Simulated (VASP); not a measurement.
Write the native input for VASP 6.6.1 that does the following.

```yaml
Task: single point
Functional: PBE
Potentials_or_basis: VASP PAW PBE potentials, release 64 (Na_pv, Se)
Cutoff: 520 eV
k_mesh: 6 × 6 × 4
Occupations: gaussian, width 0.1 eV
Spin: no spin polarisation
Dipole_correction: no
Further_INCAR_settings: ALGO = Fast; EDIFF = 1e-07; NBANDS = 16
```

The structure of NaSe2 lies in POSCAR:

```
NaSe2
1.0
    2.6887620000      0.0000000000      0.0000000000
    0.0000000000      3.6285884100      0.0000000000
    0.0000000000      0.0000000000      5.3775240000
Na Se
1 2
Direct
    0.0000000000      0.5000000000      0.5000000000
    0.5000000000      0.0000000000      0.7500000000
    0.5000000000      0.0000000000      0.2500000000
```

The cell was built by a generator and needn't be a form met in nature.

These files were run (other wordings do the same):

INCAR

```
SYSTEM = NaSe2
PREC = Accurate ; ENCUT = 520
EDIFF = 1E-7 ; ISMEAR = 0
SIGMA = 0.1 ; LREAL = .FALSE.
LASPH = .TRUE. ; NELM = 100
ALGO = Fast ; ISIF = 2
LWAVE = .FALSE. ; LCHARG = .TRUE.
GGA = PE ; LELF = .TRUE.
LVHAR = .TRUE. ; NBANDS = 16
```

KPOINTS

```
regular mesh
0
G
  6 6 4
  0 0 0
```

Potentials or basis: VASP PAW PBE potentials, release 64 (Na_pv, Se).

Run with:

```console
$ cat potpaw_PBE.64/Na_pv/POTCAR potpaw_PBE.64/Se/POTCAR > POTCAR
$ mpirun -np 1 vasp_std > vasp.out
```

It gave:

The pressure is 26.6 GPa. The largest force is 1.500 eV/Å. The band gap on the k mesh is none (metal or under the smearing width).

Caveat: the k mesh is coarse (spacing up to 0.39 Å⁻¹), so the values aren't converged; so large a pressure means that the cell lies far from this level's equilibrium, or that cutoff or potentials fall short; forces of over 1 eV/Å show positions far from the minimum, so gaps and moduli don't describe the material at rest.

It took 35 s on 1 thread of AMD EPYC 7R13 Processor (Zen 3), with other jobs on the host, peak memory 0.15 GiB.
